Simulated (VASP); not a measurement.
# LuPd (Pm-3m) in VASP: a series of runs, part 2 of 3

VASP 6.6.1. Earlier steps stand in the parts before.

## (3) Electric field gradients, PBEsol (20.71 Å³/atom)

This run uses another cell than the first one, of 20.71 Å³/atom.

INCAR reads:

```
PREC = Accurate ; ENCUT = 520
EDIFF = 1E-8 ; ISMEAR = -1
SIGMA = 0.05 ; LREAL = False
LASPH = True ; NELM = 100
ALGO = Normal ; ISIF = 2
LWAVE = False ; LCHARG = False
GGA = PS ; LEFG = True
NBANDS = 24
```

KPOINTS reads:

```
regular mesh
0
Gamma
  10 10 10
```

POSCAR reads:

```
LuPd
1.0
    3.4599393640      0.0000000000      0.0000000000
    0.0000000000      3.4599393640      0.0000000000
    0.0000000000      0.0000000000      3.4599393640
Lu Pd
1 1
Direct
    0.0000000000      0.0000000000      0.0000000000
    0.5000000000      0.5000000000      0.5000000000
```

Potentials or basis: VASP PAW PBE potentials, release 64 (Lu, Pd).

Launch:

```sh
$ cat potpaw_PBE.64/Lu/POTCAR potpaw_PBE.64/Pd/POTCAR > POTCAR
$ mpirun -np 1 vasp_std > vasp.out
```

OUTCAR:

```text
PREC = Accurate
   ENCUT = 520
   EDIFF = 1E-8
   ISMEAR = -1
   LREAL = False
   LASPH = True
   NELM = 100
   ISIF = 2
   GGA = PS

 ion  position               nearest neighbor table
   1  0.000  0.000  0.000-   2 3.00   2 3.00   2 3.00   2 3.00   2 3.00   2 3.00   2 3.00   2 3.00

   2  0.500  0.500  0.500-   1 3.00   1 3.00   1 3.00   1 3.00   1 3.00   1 3.00   1 3.00   1 3.00

  LATTYP: Found a simple cubic cell.
 ALAT       =     3.4599393640

  Lattice vectors:

 A1 = (   3.4599393640,   0.0000000000,   0.0000000000)
 A2 = (   0.0000000000,   3.4599393640,   0.0000000000)
 A3 = (   0.0000000000,   0.0000000000,   3.4599393640)

Analysis of symmetry for initial positions (statically):
=====================================================================
 Subroutine PRICEL returns:
 Original cell was already a primitive cell.

[... 838 lines left out ...]
  energy-cutoff  :      520.00
  volume of cell :       41.42
      direct lattice vectors                 reciprocal lattice vectors
     3.459939364  0.000000000  0.000000000     0.289022406  0.000000000  0.000000000
     0.000000000  3.459939364  0.000000000     0.000000000  0.289022406  0.000000000
     0.000000000  0.000000000  3.459939364     0.000000000  0.000000000  0.289022406

 POSITION                                       TOTAL-FORCE (eV/Angst)
 -----------------------------------------------------------------------------------
      0.00000      0.00000      0.00000         0.000000      0.000000      0.000000
      1.72997      1.72997      1.72997         0.000000      0.000000      0.000000
 -----------------------------------------------------------------------------------
    total drift:                               -0.000000      0.000000      0.000000

  FREE ENERGIE OF THE ION-ELECTRON SYSTEM (eV)
  ---------------------------------------------------
  free  energy   TOTEN  =       -12.6603727890 eV

  energy  without entropy=      -12.6449359306  energy(sigma->0) =      -12.65265436

 Electric field gradients (V/A^2)
---------------------------------------------------------------------
 ion       V_xx      V_yy      V_zz      V_xy      V_xz      V_yz
---------------------------------------------------------------------
   1      -0.000    -0.000    -0.000    -0.000    -0.000    -0.000
   2       0.000     0.000    -0.000     0.000    -0.000    -0.000
---------------------------------------------------------------------

 Electric field gradients after diagonalization (V/A^2)
 (convention: |V_zz| > |V_xx| > |V_yy|)
----------------------------------------------------------------------
 ion       V_xx      V_yy      V_zz     asymmetry (V_yy - V_xx)/ V_zz
----------------------------------------------------------------------
   1      -0.000    -0.000    -0.000      -0.320
   2       0.000     0.000    -0.000       0.097
----------------------------------------------------------------------

           NMR quadrupolar parameters

 Cq : quadrupolar parameter    Cq=e*Q*V_zz/h
 eta: asymmetry parameters     (V_yy - V_xx)/ V_zz
 Q  : nuclear electric quadrupole moment in mb (millibarn)
----------------------------------------------------------------------
 ion       Cq(MHz)       eta       Q (mb)
----------------------------------------------------------------------
   1      -0.000      -0.320       1.000
   2      -0.000       0.097       1.000
----------------------------------------------------------------------
```

OSZICAR:

```text
N       E                     dE             d eps       ncg     rms          rms(c)
DAV:   1     0.163703604279E+03    0.16370E+03   -0.14568E+04  3672   0.472E+03
DAV:   2    -0.149459910123E+01   -0.16520E+03   -0.15647E+03  3160   0.508E+02
DAV:   3    -0.127475014826E+02   -0.11253E+02   -0.11057E+02  3232   0.867E+01
DAV:   4    -0.131552881596E+02   -0.40779E+00   -0.40692E+00  3848   0.151E+01
DAV:   5    -0.131632360295E+02   -0.79479E-02   -0.79462E-02  3448   0.197E+00    0.653E+00
DAV:   6    -0.128412007243E+02    0.32204E+00   -0.21381E+00  3224   0.135E+01    0.283E+00
DAV:   7    -0.126982419091E+02    0.14296E+00   -0.35443E-01  4384   0.223E+01    0.173E+00
DAV:   8    -0.126626315650E+02    0.35610E-01   -0.82573E-02  3520   0.225E+00    0.399E-01
DAV:   9    -0.126601358644E+02    0.24957E-02   -0.99174E-03  4352   0.129E+00    0.147E-01
DAV:  10    -0.126604582726E+02   -0.32241E-03   -0.11253E-03  3632   0.350E-01    0.754E-02
DAV:  11    -0.126603731892E+02    0.85083E-04   -0.44521E-04  3896   0.179E-01    0.128E-02
DAV:  12    -0.126603729105E+02    0.27869E-06   -0.11515E-05  3312   0.270E-02    0.483E-03
DAV:  13    -0.126603727808E+02    0.12969E-06   -0.14876E-06  4664   0.155E-02    0.422E-04
DAV:  14    -0.126603728274E+02   -0.46579E-07   -0.76086E-08  3216   0.207E-03    0.491E-04
DAV:  15    -0.126603727969E+02    0.30523E-07   -0.51543E-09  2168   0.170E-03    0.214E-04
DAV:  16    -0.126603727890E+02    0.78871E-08   -0.22003E-09  1808   0.974E-04
   1 F= -.12660373E+02 E0= -.12652654E+02  d E =-.154369E-01
```

stdout:

```text
POSCAR found type information on POSCAR LuPd
 POSCAR found :  2 types and       2 ions
 scaLAPACK will be used
 -----------------------------------------------------------------------------
|                                                                             |
|                                                                             |
|     You enforced a specific xc type in the INCAR file but a different       |
|     I HOPE YOU KNOW WHAT YOU ARE DOING!                                     |
|                                                                             |
 -----------------------------------------------------------------------------

 LDA part: xc-table for (Slater+PW92), standard interpolation
 POSCAR, INCAR and KPOINTS ok, starting setup
 FFT: planning ... GRIDC
 FFT: planning ... GRID_SOFT
 FFT: planning ... GRID
 WAVECAR not read
 entering main loop
ion   1

ion   2
```

Run time: 97 s. Hardware: 1 thread of Intel Xeon 8259CL, shared host; peak memory 0.21 GiB.

Results:

```
Free energy                             : -12.6604 eV
Pressure                                : -5.6 GPa
Band gap on the k mesh                  : zero (an odd number of electrons rules out a gap without spin polarisation)
Largest electric field gradient by atom : zero within the noise of the run
```

Caveat: the cell stands under tension; the PAW data sets were made with another functional, which shifts forces and pressure a little; spin-orbit coupling is left out, which moves the levels of the heavy elements.

## (4) Electric field gradients, PBEsol (21.11 Å³/atom)

This run uses another cell than the first one, of 21.11 Å³/atom.

INCAR reads:

```
SYSTEM = LuPd
PREC = Accurate
ENCUT = 520
EDIFF = 1E-8
ISMEAR = -1
SIGMA = 0.05
LREAL = .FALSE.
LASPH = .TRUE.
NELM = 60
ALGO = Normal
ISIF = 2
LWAVE = .FALSE.
LCHARG = .FALSE.
GGA = PS
LEFG = .TRUE.
NBANDS = 24
```

KPOINTS reads:

```
Automatic mesh
0
G
  10 10 10
  0 0 0
```

POSCAR reads:

```
LuPd
1.0
    3.4819777886      0.0000000000      0.0000000000
    0.0000000000      3.4819777886      0.0000000000
    0.0000000000      0.0000000000      3.4819777886
Lu Pd
1 1
Direct
    0.0000000000      0.0000000000      0.0000000000
    0.5000000000      0.5000000000      0.5000000000
```

Potentials or basis: VASP PAW PBE potentials, release 64 (Lu, Pd).

Launch:

```sh
$ cat potpaw_PBE.64/Lu/POTCAR potpaw_PBE.64/Pd/POTCAR > POTCAR
$ mpirun -np 1 vasp_std > vasp.out
```

OUTCAR:

```text
SYSTEM = LuPd
   PREC = Accurate
   ENCUT = 520
   EDIFF = 1E-8
   ISMEAR = -1
   LREAL = .FALSE.
   LASPH = .TRUE.
   NELM = 60
   ISIF = 2
   GGA = PS

 ion  position               nearest neighbor table
   1  0.000  0.000  0.000-   2 3.02   2 3.02   2 3.02   2 3.02   2 3.02   2 3.02   2 3.02   2 3.02

   2  0.500  0.500  0.500-   1 3.02   1 3.02   1 3.02   1 3.02   1 3.02   1 3.02   1 3.02   1 3.02

  LATTYP: Found a simple cubic cell.
 ALAT       =     3.4819777886

  Lattice vectors:

 A1 = (   3.4819777886,   0.0000000000,   0.0000000000)
 A2 = (   0.0000000000,   3.4819777886,   0.0000000000)
 A3 = (   0.0000000000,   0.0000000000,   3.4819777886)

Analysis of symmetry for initial positions (statically):
=====================================================================
 Subroutine PRICEL returns:
 Original cell was already a primitive cell.

 Routine SETGRP: Setting up the symmetry group for a
 simple cubic supercell.

 Subroutine GETGRP returns: Found 48 space group operations
[... 837 lines left out ...]
     3.481977789  0.000000000  0.000000000     0.287193101  0.000000000  0.000000000
     0.000000000  3.481977789  0.000000000     0.000000000  0.287193101  0.000000000
     0.000000000  0.000000000  3.481977789     0.000000000  0.000000000  0.287193101

 POSITION                                       TOTAL-FORCE (eV/Angst)
 -----------------------------------------------------------------------------------
      0.00000      0.00000      0.00000         0.000000      0.000000      0.000000
      1.74099      1.74099      1.74099         0.000000      0.000000      0.000000
 -----------------------------------------------------------------------------------
    total drift:                               -0.000000      0.000000      0.000000

  FREE ENERGIE OF THE ION-ELECTRON SYSTEM (eV)
  ---------------------------------------------------
  free  energy   TOTEN  =       -12.6289271972 eV

  energy  without entropy=      -12.6135737181  energy(sigma->0) =      -12.62125046

 Electric field gradients (V/A^2)
---------------------------------------------------------------------
 ion       V_xx      V_yy      V_zz      V_xy      V_xz      V_yz
---------------------------------------------------------------------
   1       0.000     0.000     0.000     0.000    -0.000    -0.000
   2       0.000     0.000    -0.000    -0.000    -0.000     0.000
---------------------------------------------------------------------

 Electric field gradients after diagonalization (V/A^2)
 (convention: |V_zz| > |V_xx| > |V_yy|)
----------------------------------------------------------------------
 ion       V_xx      V_yy      V_zz     asymmetry (V_yy - V_xx)/ V_zz
----------------------------------------------------------------------
   1       0.000     0.000     0.000      -0.112
   2       0.000     0.000    -0.000       0.018
----------------------------------------------------------------------

           NMR quadrupolar parameters

 Cq : quadrupolar parameter    Cq=e*Q*V_zz/h
 eta: asymmetry parameters     (V_yy - V_xx)/ V_zz
 Q  : nuclear electric quadrupole moment in mb (millibarn)
----------------------------------------------------------------------
 ion       Cq(MHz)       eta       Q (mb)
----------------------------------------------------------------------
   1       0.000      -0.112       1.000
   2      -0.000       0.018       1.000
----------------------------------------------------------------------
```

OSZICAR:

```text
N       E                     dE             d eps       ncg     rms          rms(c)
DAV:   1     0.171979878972E+03    0.17198E+03   -0.14551E+04  3656   0.481E+03
DAV:   2    -0.965153443425E+00   -0.17295E+03   -0.16443E+03  3208   0.535E+02
DAV:   3    -0.127093369377E+02   -0.11744E+02   -0.11561E+02  3184   0.893E+01
DAV:   4    -0.131047624403E+02   -0.39543E+00   -0.39475E+00  3856   0.152E+01
DAV:   5    -0.131145402267E+02   -0.97778E-02   -0.97768E-02  3432   0.216E+00    0.639E+00
DAV:   6    -0.128034153495E+02    0.31112E+00   -0.20045E+00  3168   0.133E+01    0.279E+00
DAV:   7    -0.126679595642E+02    0.13546E+00   -0.34536E-01  4368   0.193E+01    0.173E+00
DAV:   8    -0.126308509888E+02    0.37109E-01   -0.85875E-02  3496   0.227E+00    0.358E-01
DAV:   9    -0.126286785597E+02    0.21724E-02   -0.86696E-03  4352   0.117E+00    0.143E-01
DAV:  10    -0.126289895797E+02   -0.31102E-03   -0.92253E-04  3536   0.311E-01    0.672E-02
DAV:  11    -0.126289276093E+02    0.61970E-04   -0.38136E-04  3576   0.145E-01    0.137E-02
DAV:  12    -0.126289274576E+02    0.15166E-06   -0.89924E-06  3296   0.235E-02    0.514E-03
DAV:  13    -0.126289272087E+02    0.24886E-06   -0.22134E-06  4632   0.166E-02    0.655E-04
DAV:  14    -0.126289272527E+02   -0.43916E-07   -0.10386E-07  3400   0.265E-03    0.681E-04
DAV:  15    -0.126289272088E+02    0.43878E-07   -0.72304E-09  2344   0.195E-03    0.255E-04
DAV:  16    -0.126289271980E+02    0.10812E-07   -0.32469E-09  1800   0.109E-03    0.694E-05
DAV:  17    -0.126289271972E+02    0.76579E-09   -0.14850E-09  1704   0.303E-04
   1 F= -.12628927E+02 E0= -.12621250E+02  d E =-.153535E-01
```

Wall time 97 s (1 thread of Intel Xeon 8259CL, shared host); peak memory 0.21 GiB.

Results:

- Free energy: -12.6289 eV
- Pressure: -7.2 GPa
- Band gap on the k mesh: zero (an odd number of electrons rules out a gap without spin polarisation)
- Largest electric field gradient by atom: zero within the noise of the run

Levels at points of the mesh, in eV from the Fermi level:
| k point | band 13 | band 14 | band 15 | band 16 | band 17 | band 18 | band 19 | band 20 | band 21 | band 22 |
| --- | --- | --- | --- | --- | --- | --- | --- | --- | --- | --- |
| (0.00, 0.00, 0.00) | -4.21 | -4.21 | -2.70 | -2.70 | -2.70 | 1.63 | 1.63 | 5.54 | 5.54 | 5.54 |
| (0.50, 0.00, 0.00) | -3.57 | -3.43 | -2.83 | -2.83 | -2.42 | -0.92 | 0.50 | 2.24 | 2.24 | 4.98 |
| (0.50, 0.50, 0.00) | -4.29 | -3.35 | -3.35 | -1.98 | -0.77 | 0.77 | 0.77 | 1.99 | 4.70 | 4.70 |
| (0.50, 0.50, 0.50) | -3.46 | -3.46 | -1.95 | -1.95 | -1.05 | -1.05 | -1.05 | 4.09 | 6.67 | 6.67 |

Caveat: the cell stands under tension; the PAW data sets were made with another functional, which shifts forces and pressure a little; spin-orbit coupling is left out, which moves the levels of the heavy elements.

[end of part 2 of 3]
